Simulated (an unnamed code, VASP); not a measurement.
**TiB2: VASP beside the unnamed code**

One calculation is typed for both programs; each brings its own data sets. How far apart do they land? The cell is taken from a series of runs on this material, whose earlier steps may have relaxed, scaled, displaced or heated it; both programs get it as it stands.

Main program and level: unnamed code; plane waves, with VASP 6.6.1 beside it; LDA.

## (1) Starting point

The structure is hexagonal, space group P6/mmm (No. 191). The conventional cell has a = 2.994 Å, b = 2.994 Å, c = 3.159 Å, α = 90.00°, β = 90.00°, γ = 120.00°. Nearest to Ti lie 12 B at 2.34 Å. B has 3 B at 1.73 Å and 6 Ti at 2.34 Å nearest. Farther neighbours are not listed.

## (2) the unnamed code: zone-centre phonons, LDA

The unnamed code runs on its PAW soft_1 files.

Second derivatives magnify differences that forces hide, and they need a tight electronic threshold.

Contents of input.yaml:

```yaml
crystal:
  lattice:
    - [2.9937943162, 0.0, 0.0]
    - [-1.4968971581, 2.5927019315, 0.0]
    - [0.0, 0.0, 3.1594541064]
  atoms:
    - { symbol: Ti, position: [0.0, 0.0, 0.0] }
    - { symbol: B, position: [0.3333333333, 0.6666666667, 0.5] }
    - { symbol: B, position: [0.6666666667, 0.3333333333, 0.5] }
kpoints:
  mp_grid: { grid: [21, 21, 16] }
hamiltonian:
  xc: lda
  pseudopotentials: { kind: paw, paw: { folder: soft_1 }, xc_functional: pbe }
scf:
  occupations: { method: methfessel_paxton, width: 0.2 }
output:
  eigenvalues: true
phonons:
  method: dfpt
  qmesh: [3, 3, 4]
  temperatures: { t_max: 1000, t_step: 50 }
  qpath:
    path:
      - [[0.0, 0.0, 0.0], [0.5, 0.0, 0.0], [0.33333333, 0.33333333, 0.0], [0.0, 0.0, 0.0], [0.0, 0.0, 0.5], [0.5, 0.0, 0.5], [0.33333333, 0.33333333, 0.5], [0.0, 0.0, 0.5]]
      - [[0.5, 0.0, 0.5], [0.5, 0.0, 0.0]]
      - [[0.33333333, 0.33333333, 0.5], [0.33333333, 0.33333333, 0.0]]
    npoints: 10
```

Started as:

```
> dft run input.yaml --threads 4 --pin off --max-ram 15360MiB --backend cpu --events-out ev --progress --plain --runs-dir out
```

Numbers of over 12 decimals in the logs are rounded to 6 here.

The log of the run:

```text
Warning: phonons: the dynamical matrix that this run interpolates holds no multipole term above the dipole-dipole one, and a site of this crystal is no centre of inversion, so its interpolated transverse optical and acoustic branches and sound speeds can stay off near Gamma, and the density of states and the thermodynamics with them. What a run solves at a wave vector of phonons.qpoints, Gamma apart, where the deck admits one, is free of this, and under fd what a larger phonons.supercell samples
Engine: dft, aarch64-unknown-linux-gnu
Pseudopotentials: kind: paw
Pseudopotential: Ti, paw, valence charge 12, recommended cutoff 420 eV (normal), soft_1/Ti.paw
Pseudopotential: B, paw, valence charge 3, recommended cutoff 420 eV (normal), soft_1/B.paw
Functional definition: SPW92
  exchange = slater_x
  correlation = pw_c
Crystal: 3 atoms, lattice volume = 24.524 Å³
Basis set: ecut = 420 eV, 467 PW (Γ), exchange–correlation on 48×48×48 points (8 copies of the dense FFT grid, shifted against one another)
Bands: 13, of which v1, the nominal top of the filled ones, is band 9 counted from 1 (8 counted from 0)
Symmetry: 24 space group operations
k-points: 432 of 7056
Non-local potential: Ti, projectors of the file, l = 0: 3, l = 1: 2, l = 2: 3, l = 3: 1
Non-local potential: B, projectors of the file, l = 0: 2, l = 1: 2, l = 2: 1
PAW form: soft (Blöchl's): semilocal exchange-correlation on the pseudo side does not see the compensation charge
PAW frozen core: Ti, regenerated for the run's functional, and the local potential with it (the file was generated under x = pbe(κ = 0.804, μ = 0.219515), c = pbe(β = 0.066725))
PAW frozen core: B, regenerated for the run's functional, and the local potential with it (the file was generated under x = pbe(κ = 0.804, μ = 0.219515), c = pbe(β = 0.066725))
PAW one-centre angular grid: Ti, 590 points (default); XC on 64 Gauss nodes
PAW one-centre angular grid: B, 110 points (default); XC on 64 Gauss nodes
Initial density: superposition of atomic densities (chi_scale 0.1, normalization cell, long waves kept (reshape's long-wave potential 0.00 eV rms))
Initial wavefunctions: pseudopotential atomic-orbital guess
Functional: x = slater, c = lda
SCF iter   1: F=—  HF=-2754.550343 eV  |F-HF|=—  |Δ(HF+E_count)|=         —  Δρ=1.12e-1  dr2=4.81e0  ethr=3.10e-3  ⟨swp⟩=4.3  Hψ=26604  notcnv=0
preconditioner: auto → none  [metal: Δε(μ)=0.029 eV  Ē_g=9.667 eV  σ=0.200 eV  W_gap=0.12  n_scr=8 (ndim 8)  ℏωp=23.7 eV  f_vac=0.000  D(μ)=0.37/eV (n_scr^D=0)  sad-step TF]
SCF iter   2: F=—  HF=-2753.895825 eV  |F-HF|=—  |Δ(HF+E_count)|=   6.55e-1  S|Δr|=    0.00e0  Δρ=7.47e-2  dr2=2.30e0  ethr=3.10e-3  ⟨swp⟩=2.0  Hψ=10728  notcnv=0
SCF iter   3: F=—  HF=-2753.317126 eV  |F-HF|=—  |Δ(HF+E_count)|=   5.79e-1  S|Δr|=    0.00e0  Δρ=9.16e-3  dr2=2.41e-2  ethr=3.10e-3  ⟨swp⟩=3.1  Hψ=11013  notcnv=0
SCF iter   4: F=—  HF=-2753.314402 eV  |F-HF|=—  |Δ(HF+E_count)|=   2.72e-3  S|Δr|=    0.00e0  Δρ=1.04e-3  dr2=3.15e-4  ethr=1.34e-4  ⟨swp⟩=2.0  Hψ=10067  notcnv=0
SCF iter   5: F=—  HF=-2753.314405 eV  |F-HF|=—  |Δ(HF+E_count)|=   3.15e-6  S|Δr|=    0.00e0  Δρ=3.43e-4  dr2=4.78e-5  ethr=1.75e-6  ⟨swp⟩=2.1  Hψ=7732  notcnv=0
SCF iter   6: F=—  HF=-2753.314397 eV  |F-HF|=—  |Δ(HF+E_count)|=   8.82e-6  S|Δr|=    0.00e0  Δρ=7.53e-5  dr2=1.56e-6  ethr=2.66e-7  ⟨swp⟩=2.4  Hψ=7901  notcnv=0
SCF iter   7: F=—  HF=-2753.314396 eV  |F-HF|=—  |Δ(HF+E_count)|=   9.15e-7  S|Δr|=    0.00e0  Δρ=4.90e-6  dr2=4.96e-9  ethr=8.68e-9  ⟨swp⟩=2.8  Hψ=8968  notcnv=0
SCF iter   8: F=—  HF=-2753.314396 eV  |F-HF|=—  |Δ(HF+E_count)|=   3.02e-9  S|Δr|=    0.00e0  Δρ=9.31e-7  dr2=2.27e-10  ethr=2.76e-11  ⟨swp⟩=2.1  Hψ=8612  notcnv=0
SCF iter   9: F=-2753.314396 eV  HF=-2753.314396 eV  |F-HF|=9.55e-12  |Δ(HF+E_count)|=  6.41e-11  S|Δr|=    0.00e0  Δρ=1.76e-7  dr2=9.25e-12  ethr=1.00e-12  ⟨swp⟩=3.6  Hψ=23666  notcnv=0
the search or the solves at the SCF's close seem to have found levels that the self-consistency loop had missed (the run counts 1). By its estimate they hold under 1e-12 electrons; where the run keeps them, the occupations were computed again with them
SCF 1 converged in 9 iterations: F = -2753.314396 eV  dr2 = 9.25e-12
  greatest PAW one-centre occupation: 0.998 electrons in one spin orbital (limit 2), on the Ti atom at site 0 (counted from 0), in its partial waves of l = 0
Initial density: read from a saved state, or passed on in memory by an earlier SCF of this step, an earlier step, the calling program or the single point that the run made first
iter 1 solved again at ethr=1.03e-9 eV; its pass at ethr=3.10e-3 eV (dr2=1.86e-7 eV) is discarded
SCF iter   1: F=—  HF=-2753.314396 eV  |F-HF|=—  |Δ(HF+E_count)|=         —  Δρ=1.61e-7  dr2=7.46e-12  ethr=1.03e-9  ⟨swp⟩=3.3  Hψ=45533  notcnv=0
preconditioner: auto → none  [metal: Δε(μ)=0.029 eV  Ē_g=8.318 eV  σ=0.200 eV  W_gap=0.12  n_scr=8 (ndim 8)  ℏωp=23.7 eV  f_vac=0.000  D(μ)=0.32/eV (n_scr^D=0)]
SCF iter   2: F=-2753.314396 eV  HF=-2753.314396 eV  |F-HF|=4.55e-13  |Δ(HF+E_count)|=   5.90e-8  S|Δr|=    0.00e0  Δρ=7.05e-8  dr2=1.59e-12  ethr=1.00e-12  ⟨swp⟩=3.1  Hψ=13757  notcnv=0
SCF 2 converged in 2 iterations: F = -2753.314396 eV  dr2 = 1.59e-12
[...]
NSCF: frozen V_eff on 3872 k-points
DFPT response loops at q = (0, 0, 0.25) (fractional): mixed as the last ones told, above
NSCF: frozen V_eff on 2178 k-points
DFPT response loops at q = (0, 0, -0.5) (fractional): mixed as the last ones told, above
NSCF: frozen V_eff on 4158 k-points
DFPT response loops at q = (0, 0.333333, 0) (fractional): mixed as the last ones told, above
NSCF: frozen V_eff on 7392 k-points
DFPT response loops at q = (0, 0.333333, 0.25) (fractional): mixed as the last ones told, above
NSCF: frozen V_eff on 4158 k-points
DFPT response loops at q = (0, 0.333333, -0.5) (fractional): mixed as the last ones told, above
NSCF: frozen V_eff on 4158 k-points
DFPT response loops at q = (0.333333, 0.333333, 0) (fractional): mixed as the last ones told, above
NSCF: frozen V_eff on 7392 k-points
DFPT response loops at q = (0.333333, 0.333333, 0.25) (fractional): mixed as the last ones told, above
NSCF: frozen V_eff on 4158 k-points
DFPT response loops at q = (0.333333, 0.333333, -0.5) (fractional): mixed as the last ones told, above
SCF converged after 9 iterations
Stability not checked: this state was not tested for a lower state beside it, because cold or Methfessel-Paxton smearing, or corrected tetrahedra, fill the levels in a way that the test cannot read (fill_not_monotonic; see scf.lower_state_search)
Free energy (F): -2753.314396 eV
Harris-Foulkes:  -2753.314396 eV  (|F-HF|=9.55e-12)
Internal energy: -2753.314923 eV  (E = F + TS)
E sigma→0 (E₀):  -2753.314527 eV
Entropy (-TS):   0.000527 eV (0.176 meV/atom)
Fermi energy:    15.572946 eV
--- Per-component energies (eV) ---
  E_band       = -83.742338
  E_kinetic    = 387.175554
  E_local      = -820.330374  (includes V_loc(G=0)·N_el)
  E_nonlocal   = 81.469499
  E_hartree    = 338.058945
  E_xc         = -184.398559
  E_vxc        = -227.279171  (∫ρ·V_xc dr)
  E_paw        = -1138.372774  (= ΣΔE_a)
  E_vpaw       = -180.895772  (= ΣTr[D̂ρ^β])
  E_aug_tail   = -0.000068  (compensation charges beyond the density's cutoff)
  E_ewald      = -1417.334765
  E_core_change = 0.417619  (= ΣΔE_core)
  E_smearing   = 0.000527  (= −TS)
  E_closure    = 0.000000  (closes the sum)
  Σ components = -2753.314396   (vs F -2753.314396, Δ=0.00e0)
--- Band table (eV; the first three rows and the last of 432) ---
  k-point 0: bands = [... 5 lower, 12.7749, 12.7749, 13.3323, 13.3703, 17.5550, 17.5550, 19.4493, 19.4493]
  k-point 1: bands = [... 5 lower, 12.5541, 12.8187, 12.8187, 14.0956, 17.3991, 17.3991, 19.3505, 19.3505]
  k-point 2: bands = [... 5 lower, 11.7167, 12.9490, 12.9490, 14.7855, 17.0230, 17.0230, 19.0664, 19.0664]
  k-point 431: bands = [... 5 lower, 6.9132, 9.8021, 12.3332, 12.3332, 18.2419, 20.1656, 20.1656, 20.3275]
--- Phonons (Γ-DFPT): 4 representative perturbations + reference (Σ response iterations 12) ---
  ASR residual: 8.662e-5 → 0.000e0 eV/Å²; symmetrization residual: 2.977e-7 eV/Å²
  ASR residual per site (eV/Å²): 8.66e-5 2.07e-6 2.07e-6
  Γ frequencies (cm⁻¹): 0.00 0.00 0.00 535.36 535.36 540.22 571.73 913.96 913.96
--- Phonons (arbitrary-q DFPT): 9 irreducible q on the 3×3×4 mesh ---
  q = [0.0000, 0.0000, 0.0000] (star 1, of the zone-centre solve; hermiticity 2.90e-8, symmetrization 3.47e-13): -0.00 -0.00 0.00 535.36 535.36 540.22 571.73 913.96 913.96
  q = [0.0000, 0.0000, 0.2500] (star 2, 4 solved perturbations in 5408 linear systems a pass and spin channel, the states on 1936 of 7056 k-point pairs; hermiticity 1.69e-8, symmetrization 3.27e-13): 196.72 196.72 251.18 498.17 498.17 550.20 621.35 924.95 924.95
  q = [0.0000, 0.0000, -0.5000] (star 1, 4 solved perturbations in 3042 linear systems a pass and spin channel, the states on 1089 of 7056 k-point pairs; hermiticity 1.09e-12, symmetrization 6.09e-13): 310.42 310.42 355.99 438.32 438.32 536.06 639.94 928.10 928.10
  q = [0.0000, 0.3333, 0.0000] (star 6, 6 solved perturbations on 2079 of 7056 k-point pairs; hermiticity 7.33e-8, symmetrization 2.74e-12): 278.26 286.29 346.62 530.28 543.93 577.74 691.85 899.15 915.12
  q = [0.0000, 0.3333, 0.2500] (star 12, 6 solved perturbations on 3696 of 7056 k-point pairs; hermiticity 6.90e-8, symmetrization 9.77e-13): 288.50 310.19 352.24 526.72 560.94 596.51 688.26 902.27 903.38
  q = [0.0000, 0.3333, -0.5000] (star 6, 6 solved perturbations on 2079 of 7056 k-point pairs; hermiticity 8.63e-8, symmetrization 2.18e-12): 306.00 342.14 345.64 520.36 572.46 619.10 685.95 890.78 908.87
  q = [0.3333, 0.3333, 0.0000] (star 2, 4 solved perturbations in 5688 linear systems a pass and spin channel, the states on 2079 of 7056 k-point pairs; hermiticity 5.84e-8, symmetrization 3.38e-9): 350.41 350.41 358.29 558.50 558.50 656.89 774.15 774.15 936.00
  q = [0.3333, 0.3333, 0.2500] (star 4, 4 solved perturbations in 10112 linear systems a pass and spin channel, the states on 3696 of 7056 k-point pairs; hermiticity 6.60e-8, symmetrization 8.13e-9): 341.11 341.11 348.07 573.10 573.10 648.60 776.92 776.92 927.57
  q = [0.3333, 0.3333, -0.5000] (star 2, 4 solved perturbations in 5688 linear systems a pass and spin channel, the states on 2079 of 7056 k-point pairs; hermiticity 8.62e-8, symmetrization 2.17e-9): 333.16 333.16 356.88 588.03 588.03 642.09 780.32 780.32 925.54
  sum rule: each row above includes the acoustic sum rule's correction from the zone centre's row sums; it moved no ω² by more than (0.70 cm⁻¹)²
  mesh force constants: q→R imaginary residual 0.00e0; ASR residual 8.662e-5 → 0.000e0 eV/Å²; symmetrization residual 1.066e-14 eV/Å²
  interpolated dispersion: 93 rows × 9 modes
  density of states and harmonic sums: on the 24×24×20 q-mesh, interpolated from the force constants of a 3×3×4 supercell (no non-analytic term)
  largest difference from the sums on the solved wave vectors: F 1.29e-2 eV, S 2.00e-5 and C_V 7.16e-6 eV/K
  zero-point energy: 0.317124 eV/cell   skipped modes (ω ≤ 0): 3   left out of the sums: 2.89e-5 of the cell's modes: C_V's classical limit lies that fraction below 3 k_B per atom; for a crystal, a wire or a layer, F and S can be off by more, and a phonons.interpolated_qmesh denser along its periods is the remedy for the sampling
```

It took 10 min on 4 threads of Arm Neoverse V1, shared host; peak memory 3.3 GiB.

(Continued in part 2 of 2.)

[Lines on the potential files, build, host, timing and source positions are cut from VASP's logs without a mark.]

[Logs are printed without paths, hosts, clocks, repeated set-up lines and the standing remarks that a program may print on its own settings, such as how far it seeks lower states.]

[Hosts, paths, dates, database ids (printed as entryN), source tags and the programs' standing remarks are cut or masked in the printed files.]

[VASP runs that did not converge can be left out without a line of their own.]
